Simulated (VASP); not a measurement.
# LiIn (Fd-3m) in VASP: single point with PBEsol+D3(BJ)

Aim: the single point of LiIn with PBEsol+D3(BJ).

All numbers are computed with VASP 6.6.1; they aren't measurements. Logs are shortened: lines on timing, memory, paths and dates and some standing lists are left out, and cuts for length are marked.

## Step 1: The cell of the first run

Symmetry: Fd-3m, No. 227, cubic system. The conventional cell has a = 6.786 Å, b = 6.786 Å, c = 6.786 Å, α = 90.00°, β = 90.00°, γ = 90.00°. Li (site symmetry -43m) has 4 Li at 2.94 Å and 10 In at 2.94 to 3.39 Å within 3.9 Å. Within 3.9 Å of In (site symmetry -43m) lie 10 Li at 2.94 to 3.39 Å and 4 In at 2.94 Å.

## Step 2: Single point, PBEsol+D3(BJ), collinear spin, zero start

File INCAR:

```
  PREC = Accurate
  ENCUT = 520
  EDIFF = 1E-6
  ISMEAR = -1
  SIGMA = 0.1
  LREAL = F
  LASPH = T
  NELM = 150
  ALGO = Normal
  ISIF = 2
  LWAVE = F
  LCHARG = F
  ISPIN = 2
  MAGMOM = 0 0 0 0
  LORBIT = 11
  GGA = PS
  IVDW = 12
  NBANDS = 28
```

File KPOINTS:

```
regular mesh
0
Gamma
  5 5 5
```

File POSCAR:

```
LiIn
1.0
    0.0000000000      3.3930000000      3.3930000000
    3.3930000000      0.0000000000      3.3930000000
    3.3930000000      3.3930000000      0.0000000000
Li In
2 2
Direct
    0.5000000000      0.5000000000      0.5000000000
    0.7500000000      0.7500000000      0.7500000000
    0.0000000000      0.0000000000      0.0000000000
    0.2500000000      0.2500000000      0.2500000000
```

Potentials or basis: VASP PAW PBE potentials, release 64 (Li_sv, In_d).

Started as:

```
$ cat potpaw_PBE.64/Li_sv/POTCAR potpaw_PBE.64/In_d/POTCAR > POTCAR
$ mpirun -np 1 vasp_std > vasp.out
```

OUTCAR:

```text
PREC = Accurate
   ENCUT = 520
   EDIFF = 1E-6
   ISMEAR = -1
   LREAL = F
   LASPH = T
   NELM = 150
   ISIF = 2
   ISPIN = 2
   LORBIT = 11
   GGA = PS
   IVDW = 12
 IVDW          = 12

 ion  position               nearest neighbor table
   1  0.500  0.500  0.500-   4 2.94   4 2.94   4 2.94   4 2.94
   2  0.750  0.750  0.750-   3 2.94   3 2.94   3 2.94   3 2.94
   3  0.000  0.000  0.000-   2 2.94   2 2.94   2 2.94   2 2.94   4 2.94   4 2.94   4 2.94   4 2.94

   4  0.250  0.250  0.250-   3 2.94   3 2.94   3 2.94   1 2.94   3 2.94   1 2.94   1 2.94   1 2.94

  LATTYP: Found a face centered cubic cell.
 ALAT       =     6.7860000000

  Lattice vectors:

 A1 = (   0.0000000000,   3.3930000000,   3.3930000000)
 A2 = (   3.3930000000,   0.0000000000,   3.3930000000)
 A3 = (   3.3930000000,   3.3930000000,   0.0000000000)

Analysis of symmetry for initial positions (statically):
=====================================================================
 Subroutine PRICEL returns:
 Original cell was already a primitive cell.

 Routine SETGRP: Setting up the symmetry group for a
 face centered cubic supercell.

 Subroutine GETGRP returns: Found 48 space group operations
 (whereof 24 operations were pure point group operations)
 out of a pool of 48 trial point group operations.

The static configuration has the point symmetry T_d .
 The point group associated with its full space group is O_h .

Analysis of symmetry for dynamics (positions and initial velocities):
=====================================================================
 Subroutine PRICEL returns:
 Original cell was already a primitive cell.

 Routine SETGRP: Setting up the symmetry group for a
 face centered cubic supercell.

 Subroutine GETGRP returns: Found 48 space group operations
 (whereof 24 operations were pure point group operations)
 out of a pool of 48 trial point group operations.

The dynamic configuration has the point symmetry T_d .
 The point group associated with its full space group is O_h .

Analysis of structural, dynamic, and magnetic symmetry:
=====================================================================
 Subroutine PRICEL returns:
 Original cell was already a primitive cell.

 Routine SETGRP: Setting up the symmetry group for a
 face centered cubic supercell.

 Subroutine GETGRP returns: Found 48 space group operations
 (whereof 24 operations were pure point group operations)
 out of a pool of 48 trial point group operations.

The overall configuration has the point symmetry T_d .
 The point group associated with its full space group is O_h .

 Subroutine INISYM returns: Found 48 space group operations
 (whereof 24 operations are pure point group operations),
 and found     1 'primitive' translations

----------------------------------------------------------------------------------------

                                     Primitive cell

  volume of cell :      78.1235

  direct lattice vectors                    reciprocal lattice vectors
     0.000000000  3.393000000  3.393000000    -0.147362216  0.147362216  0.147362216
     3.393000000  0.000000000  3.393000000     0.147362216 -0.147362216  0.147362216
     3.393000000  3.393000000  0.000000000     0.147362216  0.147362216 -0.147362216

  length of vectors
     4.798426617  4.798426617  4.798426617     0.255238846  0.255238846  0.255238846

  position of ions in fractional coordinates (direct lattice)
     0.500000000  0.500000000  0.500000000
     0.750000000  0.750000000  0.750000000
     0.000000000  0.000000000  0.000000000
     0.250000000  0.250000000  0.250000000

  ion indices of the primitive-cell ions
   primitive index   ion index
                 1           1
                 2           2
                 3           3
                 4           4

----------------------------------------------------------------------------------------

 KPOINTS: regular mesh

Automatic generation of k-mesh.
 Grid dimensions read from file:
 generate k-points for:    5    5    5

 Generating k-lattice:

  Cartesian coordinates                     Fractional coordinates (reciprocal lattice)
    -0.029472443  0.029472443  0.029472443     0.200000000  0.000000000  0.000000000
     0.029472443 -0.029472443  0.029472443     0.000000000  0.200000000  0.000000000
     0.029472443  0.029472443 -0.029472443     0.000000000  0.000000000  0.200000000

  Length of vectors
     0.051047769  0.051047769  0.051047769

  Shift w.r.t. Gamma in fractional coordinates (k-lattice)
     0.000000000  0.000000000  0.000000000

 Subroutine IBZKPT returns following result:
 ===========================================

 Found     10 irreducible k-points:

 Following reciprocal coordinates:
            Coordinates               Weight
  0.000000  0.000000  0.000000      1.000000
  0.200000  0.000000  0.000000      8.000000
  0.400000  0.000000  0.000000      8.000000
  0.200000  0.200000  0.000000      6.000000
  0.400000  0.200000  0.000000     24.000000
 -0.400000  0.200000  0.000000     24.000000
 -0.200000  0.200000  0.000000     12.000000
  0.400000  0.400000  0.000000      6.000000
 -0.400000  0.400000  0.000000     12.000000
 -0.400000  0.400000  0.200000     24.000000
   k-points           NKPTS =     10   k-points in BZ     NKDIM =     10   number of bands    NBANDS=     28
   number of dos      NEDOS =    301   number of ions     NIONS =      4
   total plane-waves  NPLWV =  46656
   dimension x,y,z NGX =    36 NGY =   36 NGZ =   36
   dimension x,y,z NGXF=    72 NGYF=   72 NGZF=   72
   ions per type =               2   2
   NGX,Y,Z   is equivalent  to a cutoff of  12.47, 12.47, 12.47 a.u.
   NGXF,Y,Z  is equivalent  to a cutoff of  24.95, 24.95, 24.95 a.u.
 SYSTEM =  unknown system
   PREC   = accura    normal or accurate (medium, high low for compatibility)
   ISTART =      0    job   : 0-new  1-cont  2-samecut
   ICHARG =      2    charge: 1-file 2-atom 10-const
   ISPIN  =      2    spin polarized calculation?
   LNONCOLLINEAR =      F non collinear calculations
   LSORBIT =      F    spin-orbit coupling
   LASPH  =      T    aspherical Exc in radial PAW
   ENCUT  =  520.0 eV  38.22 Ry    6.18 a.u.   8.92  8.92  8.92*2*pi/ulx,y,z
   NELM   =    150;   NELMIN=  2; NELMDL= -5     # of ELM steps
   EDIFF  = 0.1E-05   stopping-criterion for ELM
   LREAL  =      F    real-space projection
   EDIFFG = 0.1E-04   stopping-criterion for IOM
   NSW    =      0    number of steps for IOM
   IBRION =     -1    ionic relax: 0-MD 1-quasi-New 2-CG
   NFREE  =      0    steps in history (QN), initial steepest desc. (CG)
   ISIF   =      2    stress and relaxation
   ISYM   =      2    0-nonsym 1-usesym 2-fastsym
   POTIM  = 0.5000    time-step for ionic-motion
   TEBEG  =    0.0;   TEEND  =   0.0 temperature during run
   PSTRESS=    0.0 pullay stress
   NELECT =      32.0000    total number of electrons
   NUPDOWN=      -1.0000    fix difference up-down
   EMIN   =  10.00;   EMAX   =-10.00  energy-range for DOS
   EFERMI =   0.00;   METHOD = LEGACY
   ISMEAR =    -1;   SIGMA  =   0.10  broadening in eV -4-tet -1-fermi 0-gaus
   EFERMI_NEDOS =   21; number of points for ismear=-14 and -15
   IALGO  =     38    algorithm
   IMIX   =      4    mixing-type and parameters
     AMIX     =   0.40;   BMIX     =  1.00
     AMIX_MAG =   1.60;   BMIX_MAG =  1.00
  volume/ion in A,a.u.               =      19.53       131.80
  Fermi-wavevector in a.u.,A,eV,Ry     =   1.215806  2.297540 20.111919  1.478184
  Thomas-Fermi vector in A             =   2.351181
   LORBIT       =     11    0 simple, 1 ext, 2 COOP (PROOUT), +10 PAW based schemes
   GGA     = PS    functional components
   LHFCALC =     F    Hartree Fock is set to
   AEXX    =    0.0000 exact exchange contribution
   IVDW    =    12    specifies the selected vdW correction
   LEPSILON=     F    determine dielectric tensor
   LRPA    =     F    only Hartree local field effects (RPA)
 spin polarized calculation
  energy-cutoff  :      520.00
  volume of cell :       78.12
 maximum number of plane-waves:      2115
   NGX = 17   NGY = 17   NGZ = 17

 number of electron      31.9999985 magnetization       0.0000016

 number of electron      31.9999985 magnetization      -0.0000060

 Free energy of the ion-electron system (eV)
  ---------------------------------------------------
  ext. energy  EPLUGINS =         0.00000000
  ---------------------------------------------------
  free energy    TOTEN  =       -11.01744129 eV

  energy without entropy =      -10.97577144  energy(sigma->0) =      -10.99660637

 E-fermi :   6.2772     XC(G=0):  -9.6055

 val. band max:        6.1272085829   @ k =   0.2000   0.0000   0.0000
 cond. band min:       6.3464841721   @ k =   0.4000   0.4000   0.0000
 fundamental gap:      0.2192755892
 Fermi energy:         6.2771577745

 spin component 1

 k-point     1 :       0.0000    0.0000    0.0000
  band No.  band energies     occupation
      1     -40.5064      1.00000
      2     -40.4861      1.00000
      3      -8.8202      1.00000
      4      -8.8202      1.00000
      5      -8.8202      1.00000
      6      -8.7697      1.00000
[... 299 lines left out ...]
     27      16.4448      0.00000
     28      16.7582      0.00000
 Fermi energy:         6.2771577745

 spin component 2

 k-point     1 :       0.0000    0.0000    0.0000
  band No.  band energies     occupation
      1     -40.5063      1.00000
      2     -40.4861      1.00000
      3      -8.8202      1.00000
      4      -8.8202      1.00000
      5      -8.8202      1.00000
      6      -8.7698      1.00000
[... 299 lines left out ...]
     27      16.4448      0.00000
     28      16.7582      0.00000

------------------------ aborting loop because EDIFF is reached ----------------------------------------

 Edisp (eV)   -1.16008

 E8    (eV) :    -0.8069

  FORCE on cell =-STRESS in cart. coord.  units (eV):
  Direction    XX          YY          ZZ          XY          YZ          ZX
  --------------------------------------------------------------------------------------
  -------------------------------------------------------------------------------------
  Total      -1.41804    -1.41804    -1.41804    -0.00000     0.00000     0.00000
  in kB     -29.08148   -29.08148   -29.08148    -0.00000     0.00000     0.00000
  external pressure =      -29.08 kB  Pullay stress =        0.00 kB

 VOLUME and BASIS-vectors are now :
 -----------------------------------------------------------------------------
  energy-cutoff  :      520.00
  volume of cell :       78.12
      direct lattice vectors                 reciprocal lattice vectors
     0.000000000  3.393000000  3.393000000    -0.147362216  0.147362216  0.147362216
     3.393000000  0.000000000  3.393000000     0.147362216 -0.147362216  0.147362216
     3.393000000  3.393000000  0.000000000     0.147362216  0.147362216 -0.147362216

 POSITION                                       TOTAL-FORCE (eV/Angst)
 -----------------------------------------------------------------------------------
      3.39300      3.39300      3.39300         0.000000      0.000000      0.000000
      5.08950      5.08950      5.08950        -0.000000     -0.000000     -0.000000
      0.00000      0.00000      0.00000         0.000000      0.000000     -0.000000
      1.69650      1.69650      1.69650         0.000000     -0.000000      0.000000
 -----------------------------------------------------------------------------------
    total drift:                                0.000000      0.000000      0.000000

  FREE ENERGIE OF THE ION-ELECTRON SYSTEM (eV)
  ---------------------------------------------------
  free  energy   TOTEN  =       -12.1775186296 eV

  energy  without entropy=      -12.1358487756  energy(sigma->0) =      -12.15668370

 total charge

# of ion       s       p       d       tot
------------------------------------------
    1        2.016   0.056   0.000   2.072
    2        2.016   0.056   0.000   2.072
    3        0.867   0.791   9.829  11.488
    4        0.867   0.791   9.829  11.488
--------------------------------------------------
tot          5.766   1.694  19.658  27.119

 magnetization (x)

# of ion       s       p       d       tot
------------------------------------------
    1       -0.000   0.000   0.000  -0.000
    2       -0.000   0.000   0.000  -0.000
    3        0.000   0.000  -0.000   0.000
    4        0.000   0.000  -0.000   0.000
--------------------------------------------------
tot          0.000   0.000  -0.000   0.000
```

It took 70 s on 1 thread of Intel Xeon 8259CL, shared host; peak memory 0.26 GiB.

Results:

- Free energy: -12.1775 eV
- Band gap on the k mesh: zero (filled and empty bands overlap)
- Net moment: 0.00 μB per cell
- Valence electrons inside the program's atomic spheres: Li 2.07; In 11.49
- Dispersion energy per atom: -0.290 eV

Caveat: the cutoff is under 1.25 times the usual one of these potentials, so pressure, stress and relaxed cells hold a basis-set (Pulay) error; three body term missing; the PAW data sets were made with another functional, which shifts forces and pressure a little; spin-orbit coupling is left out, which moves the levels of the heavy elements.
